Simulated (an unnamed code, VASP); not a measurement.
# FeNi (Tetrataenite) in two plane-wave programs, part 2 of 2

Aim: how closely do two programs agree when they are given the same cell, functional and k mesh?  The cell comes out of the VASP series on this material, whose earlier steps may have relaxed, scaled or displaced it; both programs get it as it stands.

VASP 6.6.1 and the unnamed code.

So far: The structure; VASP: relaxation of cell and atoms, PBE.

### Step 3. The unnamed code: relaxation of cell and atoms, PBE

Level of this step: the unnamed code beside VASP: Kohn-Sham DFT, plane waves, PBE (unnamed code).

The unnamed code runs on its default PAW (the set named soft_2) files.

The same cell, functional, mesh and smearing now go to the unnamed code, which takes its cutoff from its data sets.

input.yaml reads:

```yaml
crystal:
  lattice:
    - [2.5108304279, 0.0, 0.0]
    - [0.0, 2.5108304279, 0.0]
    - [0.0, 0.0, 3.5837804309]
  atoms:
    - { symbol: Ni, position: [0.5, 0.5, 0.5], spin: 1.0 }
    - { symbol: Fe, position: [0.0, 0.0, 0.0], spin: 3.0 }
hamiltonian:
  xc: pbe
  pseudopotentials: { kind: paw }
magnetization:
  spin_polarized: true
kpoints:
  mp_grid: { grid: [18, 18, 12] }
scf:
  occupations: { method: methfessel_paxton, width: 0.15 }
relax:
  f_tol: 0.01
  max_steps: 60
  cell: { stress_tol: 0.05 }
output:
  forces: true
  stress: true
```

On the command line:

```console
$ dft run input.yaml --threads 4 --pin off --max-ram 9216MiB --backend cpu --events-out ev --progress --plain --runs-dir out
```

Numbers of over 12 decimals in the logs are rounded to 6 here.

What it wrote:

```text
Engine: dft, aarch64-unknown-linux-gnu
Pseudopotentials: kind: paw
Pseudopotential: Ni, paw, valence charge 18, recommended cutoff 420 eV (normal), Ni.paw
Pseudopotential: Fe, paw, valence charge 16, recommended cutoff 420 eV (normal), Fe.paw
Functional definition: PBE
  parameter kappa = 0.804
  parameter beta = 0.066725
  exchange = pbe_x(kappa = kappa, mu = beta*pi^2/3)
  correlation = pbe_c(beta = beta)
Crystal: 2 atoms, lattice volume = 22.593 Å³
Basis set: ecut = 420 eV, 451 PW (Γ), exchange–correlation on 36×36×48 points (8 copies of the dense FFT grid, shifted against one another)
Bands: 23, of which v1, the nominal top of the filled ones, is band 17 counted from 1 (16 counted from 0)
Symmetry: 16 space group operations
Space group: P4/mmm (ITA 123), of the structure as read, at distance tolerance 2.8e-5 Å
Magnetic group: BNS 123.339 (UNI 999), of the structure as read, at distance tolerance 2.8e-5 Å
k-points: 385 of 3888
Non-local potential: Ni, projectors of the file, l = 0: 3, l = 1: 2, l = 2: 3, l = 3: 1
Non-local potential: Fe, projectors of the file, l = 0: 3, l = 1: 2, l = 2: 3, l = 3: 1
PAW form: soft (Blöchl's): semilocal exchange-correlation on the pseudo side does not see the compensation charge
PAW one-centre angular grid: Ni, 590 points (default); XC on 64 Gauss nodes
PAW one-centre angular grid: Fe, 590 points (default); XC on 64 Gauss nodes
Initial density: superposition of atomic densities (chi_scale 0.1, normalization cell)
Starting moments: Σ|m| = 4 μB on 2 of 2 sites
Initial wavefunctions: pseudopotential atomic-orbital guess
Functional: x = pbe(κ = 0.804, μ = 0.219515), c = pbe(β = 0.066725)
SCF iter   1: F=—  HF=-10319.487418 eV  |F-HF|=—  |Δ(HF+E_count)|=         —  Δρ=6.65e-2 (↑4.35e-2 ↓6.65e-2)  dr2=1.62e0  dr2_m=7.59e-2  M=3.542 μB ∫|m|=3.699 μB  β_m=0.30  ethr=3.10e-3  ⟨swp⟩=4.7  Hψ=63657  notcnv=0
Mixer restart at iter 1: flushing history
preconditioner: auto → none  [metal: Δε(μ)=0.005 eV  Ē_g=8.955 eV  σ=0.150 eV  W_gap=0.02  n_scr=6 (ndim 8)  ℏωp=33.1 eV  f_vac=0.000  D(μ)=1.67/eV (n_scr^D=20)  sad-step TF]
SCF iter   2: F=—  HF=-10319.065095 eV  |F-HF|=—  |Δ(HF+E_count)|=   4.22e-1  Δρ=3.12e-2 (↑1.55e-2 ↓3.12e-2)  dr2=2.31e-1  dr2_m=4.94e-2  M=3.518 μB ∫|m|=3.707 μB  β_m=0.34  ethr=3.10e-3  ⟨swp⟩=2.5  Hψ=31461  notcnv=0  defer=902
SCF iter   3: F=—  HF=-10319.576947 eV  |F-HF|=—  |Δ(HF+E_count)|=         —  Δρ=1.86e-2 (↑1.86e-2 ↓1.52e-2)  dr2=9.70e-2  dr2_m=2.87e-2  M=3.382 μB ∫|m|=3.596 μB  β_m=0.34  ethr=6.81e-4  ⟨swp⟩=2.1  Hψ=27673  notcnv=0  defer=905
Mixer restart at iter 3: flushing history
SCF iter   4: F=—  HF=-10319.897684 eV  |F-HF|=—  |Δ(HF+E_count)|=   3.21e-1  Δρ=3.00e-2 (↑9.66e-3 ↓3.00e-2)  dr2=2.04e-1  dr2_m=3.50e-2  M=3.342 μB ∫|m|=3.573 μB  β_m=0.31  ethr=2.85e-4  ⟨swp⟩=2.3  Hψ=35958  notcnv=0  defer=852
SCF iter   5: F=—  HF=-10320.019196 eV  |F-HF|=—  |Δ(HF+E_count)|=   1.22e-1  Δρ=1.03e-2 (↑8.79e-3 ↓1.03e-2)  dr2=1.02e-2  dr2_m=1.44e-2  M=3.332 μB ∫|m|=3.573 μB  β_m=0.18  ethr=2.85e-4  ⟨swp⟩=2.0  Hψ=27449  notcnv=0  defer=847
SCF iter   6: F=—  HF=-10320.177661 eV  |F-HF|=—  |Δ(HF+E_count)|=   1.58e-1  Δρ=1.01e-2 (↑5.50e-3 ↓1.01e-2)  dr2=1.10e-2  dr2_m=8.95e-3  M=3.309 μB ∫|m|=3.565 μB  β_m=0.19  ethr=3.00e-5  ⟨swp⟩=2.4  Hψ=32343  notcnv=0  defer=849
SCF iter   7: F=—  HF=-10320.291841 eV  |F-HF|=—  |Δ(HF+E_count)|=   1.14e-1  Δρ=4.87e-3 (↑3.37e-3 ↓4.87e-3)  dr2=1.04e-3  dr2_m=3.16e-3  M=3.284 μB ∫|m|=3.555 μB  β_m=0.40  ethr=3.00e-5  ⟨swp⟩=2.0  Hψ=31888  notcnv=0  defer=858
SCF iter   8: F=—  HF=-10320.347512 eV  |F-HF|=—  |Δ(HF+E_count)|=   5.57e-2  Δρ=1.12e-3 (↑4.34e-4 ↓1.12e-3)  dr2=1.71e-4  dr2_m=9.22e-5  M=3.254 μB ∫|m|=3.545 μB  β_m=0.50  ethr=3.06e-6  ⟨swp⟩=2.0  Hψ=33141  notcnv=0  defer=857
SCF iter   9: F=—  HF=-10320.347942 eV  |F-HF|=—  |Δ(HF+E_count)|=   4.30e-4  Δρ=3.32e-4 (↑3.32e-4 ↓1.80e-4)  dr2=1.41e-5  dr2_m=8.25e-6  M=3.252 μB ∫|m|=3.544 μB  β_m=0.75  ethr=5.03e-7  ⟨swp⟩=2.0  Hψ=28425  notcnv=0  defer=852
SCF iter  10: F=—  HF=-10320.340894 eV  |F-HF|=—  |Δ(HF+E_count)|=         —  Δρ=3.78e-4 (↑3.78e-4 ↓1.40e-4)  dr2=4.39e-5  dr2_m=5.41e-6  M=3.249 μB ∫|m|=3.544 μB  β_m=0.75  ethr=4.14e-8  ⟨swp⟩=2.1  Hψ=24896  notcnv=0  defer=852
Mixer restart at iter 10: flushing history
iteration 10: the input's own smearing fills from here on; a Gaussian of 0.15 eV has filled iterations ahead of it
SCF iter  11: F=—  HF=-10320.341151 eV  |F-HF|=—  |Δ(HF+E_count)|=   2.57e-4  S|Δr|=    0.00e0  Δρ=3.24e-3 (↑1.16e-3 ↓3.24e-3)  dr2=4.11e-3  dr2_m=2.27e-4  M=3.250 μB ∫|m|=3.545 μB  β_m=0.26  ethr=4.14e-8  ⟨swp⟩=2.3  Hψ=30659  notcnv=0  defer=853  recentre
SCF iter  12: F=—  HF=-10320.340894 eV  |F-HF|=—  |Δ(HF+E_count)|=   2.57e-4  S|Δr|=    0.00e0  Δρ=3.24e-4 (↑3.24e-4 ↓1.58e-4)  dr2=4.25e-5  dr2_m=2.73e-6  M=3.249 μB ∫|m|=3.544 μB  β_m=0.15  ethr=4.14e-8  ⟨swp⟩=2.2  Hψ=30953  notcnv=0  defer=851
SCF iter  13: F=—  HF=-10320.340891 eV  |F-HF|=—  |Δ(HF+E_count)|=   2.11e-6  S|Δr|=    0.00e0  Δρ=1.43e-4 (↑1.43e-4 ↓1.40e-4)  dr2=3.97e-7  dr2_m=3.74e-6  M=3.249 μB ∫|m|=3.544 μB  β_m=0.27  ethr=4.14e-8  ⟨swp⟩=1.1  Hψ=17296  notcnv=0  defer=849
SCF iter  14: F=—  HF=-10320.340892 eV  |F-HF|=—  |Δ(HF+E_count)|=   7.93e-7  S|Δr|=    0.00e0  Δρ=5.53e-5 (↑4.73e-5 ↓5.53e-5)  dr2=2.43e-7  dr2_m=4.64e-7  M=3.249 μB ∫|m|=3.544 μB  β_m=0.29  ethr=1.17e-9  ⟨swp⟩=2.0  Hψ=26518  notcnv=0  defer=849
SCF iter  15: F=-10320.340892 eV  HF=-10320.340892 eV  |F-HF|=1.86e-8  |Δ(HF+E_count)|=   5.73e-8  S|Δr|=    0.00e0  Δρ=1.73e-5 (↑1.16e-5 ↓1.73e-5)  dr2=2.90e-8  dr2_m=2.54e-8  M=3.249 μB ∫|m|=3.544 μB  ethr=2.94e-10  ⟨swp⟩=3.0  Hψ=62963  notcnv=0
SCF 1 converged in 15 iterations: F = -10320.340892 eV  dr2 = 2.90e-8
  greatest PAW one-centre occupation: 1.002 electrons in one spin orbital (limit 2), on the Fe atom at site 1 (counted from 0), in its partial waves of l = 1
relax step   1: F+E_penalty+E_count = -10320.34089223 eV  Δ(F+E_penalty+E_count) = +0.000e0 eV  max|allowed force component| = 6.212e-30 eV/Å  Δτ_max = 0.0000 Å  P = +0.231 GPa  Ω = 22.593 Å³  (15 SCF iters, dr2 threshold 1.00e-7 eV, accepted)
[...]
relax step   2: F+E_penalty+E_count = -10320.34090281 eV  Δ(F+E_penalty+E_count) = -1.058e-5 eV  max|allowed force component| = 4.771e-28 eV/Å  Δτ_max = 0.0000 Å  P = +0.104 GPa  Ω = 22.608 Å³  energy of the carried Pulay correction = -7.346e-6 eV  (5 SCF iters, dr2 threshold 1.75e-7 eV, accepted)
[...]
relax step   3: F+E_penalty+E_count = -10320.34090208 eV  Δ(F+E_penalty+E_count) = +7.340e-7 eV  max|allowed force component| = 9.861e-30 eV/Å  Δτ_max = 0.0000 Å  P = -0.002 GPa  Ω = 22.621 Å³  energy of the carried Pulay correction = -1.358e-5 eV  (5 SCF iters, dr2 threshold 3.95e-8 eV, accepted)
[...]
relax step   4: F+E_penalty+E_count = -10320.34091532 eV  Δ(F+E_penalty+E_count) = -1.324e-5 eV  max|allowed force component| = 4.802e-29 eV/Å  Δτ_max = 0.0000 Å  P = -0.002 GPa  Ω = 22.621 Å³  stress off target by 1.07e-2 GPa  SCF on the basis re-selected at this cell (its energy is not comparable with the rows above)  (7 SCF iters)
basis re-selected at this cell: Δ(F+E_penalty+E_count) = -1.324e-5 eV, ΔP = +0.000 GPa vs the last step (what re-selecting the basis moved, of the pressure what is left beyond the Pulay correction that the steps carried, after the strain that the cell walked since its last selection, with what the two solves' SCF thresholds leave and, on support functions, any second-order correction that the steps lacked; it is no m [...]
SCF converged after 7 iterations
Stability not checked: this state was not tested for a lower state beside it, because cold or Methfessel-Paxton smearing, or corrected tetrahedra, fill the levels in a way that the test cannot read (fill_not_monotonic; see scf.lower_state_search)
Magnetization: 3.2509 μB (18.6255 up, 15.3745 down)
Absolute magnetization: 3.5470 μB (∫|ρ↑−ρ↓|, with the PAW one-centre terms)
Spin contamination: 0.0827 ħ² per cell (⟨S²⟩ above its minimum at these occupations)
Per-site moments (μB) at R_I (Å): [(0.680414, 1.036364), (2.658921, 1.036364)]
Free energy (F): -10320.340915 eV
Harris-Foulkes:  -10320.340915 eV  (|F-HF|=1.82e-12)
Internal energy: -10320.340646 eV  (E = F + TS)
E sigma→0 (E₀):  -10320.340848 eV
Entropy (-TS):   -0.000269 eV (-0.135 meV/atom)
Fermi energy:    18.143421 eV
--- Per-component energies (eV) ---
  E_band       = -507.145528
  E_kinetic    = 631.102605
  E_local      = -5579.615724  (includes V_loc(G=0)·N_el)
  E_nonlocal   = 854.666831
  E_hartree    = 2335.673773
  E_xc         = -202.409248
  E_vxc        = -260.767519  (∫ρ·V_xc dr)
  E_paw        = -2996.110653  (= ΣΔE_a)
  E_vpaw       = -823.880368  (= ΣTr[D̂ρ^β])
  E_aug_tail   = 0.001107  (compensation charges beyond the density's cutoff)
  E_ewald      = -5363.649337
  E_smearing   = -0.000269  (= −TS)
  E_closure    = 0.000000  (closes the sum)
  Σ components = -10320.340915   (vs F -10320.340915, Δ=0.00e0)
--- Forces (eV/Å), atoms counted from 1 ---
  atom   1  Ni     0.00000000     0.00000000     0.00000000
  atom   2  Fe    -0.00000000     0.00000000     0.00000000
  max |Σ_I F_I| component: 9.33e-29 eV/Å
--- Stress (GPa, compression-positive) ---
        0.002492       0.000000       0.000000
        0.000000       0.002492       0.000000
        0.000000       0.000000      -0.010650
  P = ⅓ Tr σ = -0.0019 GPa (-0.019 kbar)
--- Relaxed structure (3 steps of the walk, 3 accepted, 1 SCFs on fresh bases) ---
  F+E_penalty+E_count = -10320.34091532 eV   max|allowed force component| = 4.802e-29 eV/Å   (the final SCF, on the basis selected at the relaxed cell)
  cell:  # Å, volume = 22.6211 Å³
    - [2.512399, 0.0, 0.0]
    - [0.0, 2.512399, 0.0]
    - [0.0, 0.0, 3.583745]
  atoms:
    - { symbol: Ni, position: [0.5, 0.5, 0.5] }
    - { symbol: Fe, position: [0, 0, 0.0] }
```

Elapsed: 25 s, on 4 threads of Arm Neoverse V1, shared host; peak memory 0.6 GiB.

### Step 4. Differences

Known differences besides the PAW data sets themselves: both relaxations stop at a tolerance, which leaves soft axes loose, and VASP keeps its plane-wave basis; the data sets hold 34 valence electrons in the unnamed code (default PAW (the set named soft_2) files) and 18 in VASP; the cutoff is 420 eV in the unnamed code and 450 eV in VASP; the unnamed code adds a Pulay correction to the stress that steers its cell, VASP none; site moments are counted in spheres of each program's own size. Total energies have different zeros and are not compared.

The two programs side by side:

| quantity | unnamed code | VASP | difference |
| --- | --- | --- | --- |
| volume (Å³) | 22.62 | 22.59 | +0.12 % |
| edge a after relaxation, in the typed setting (Å) | 2.512 | 2.511 | +0.06 % |
| edge c after relaxation, in the typed setting (Å) | 3.584 | 3.584 | +0.00 % |
| total moment (μB) | 3.25 | 3.24 | +0.01 |
| moment on Fe2 (μB) | 2.66 | 2.64 | +0.02 |
| moment on Ni1 (μB) | 0.68 | 0.62 | +0.06 |

The walks stopped with 0.00 GPa left in the unnamed code and -0.02 GPa in VASP; each walk ends within a tolerance, so the volume difference is uncertain by about these residues over the bulk modulus, most in soft cells.

### Step 5. Outcome

- difference in volume (relaxation of cell and atoms, PBE): 0.12 %

What this shows: The difference in volume is 0.12 % (relaxation of cell and atoms, PBE), within the 1.2 % picked in this series as the mark of a large difference, as far as the stopping tolerances let one tell. How closely two codes agree says nothing of how well the functional describes the real material.

[Lines on the potential files, build, host, timing and source positions are cut from VASP's logs without a mark.]

[Logs are printed without paths, hosts, clocks, repeated set-up lines and the standing remarks that a program may print on its own settings, such as how far it seeks lower states.]

[Hosts, paths, dates, database ids (printed as entryN), source tags and the programs' standing remarks are cut or masked in the printed files.]
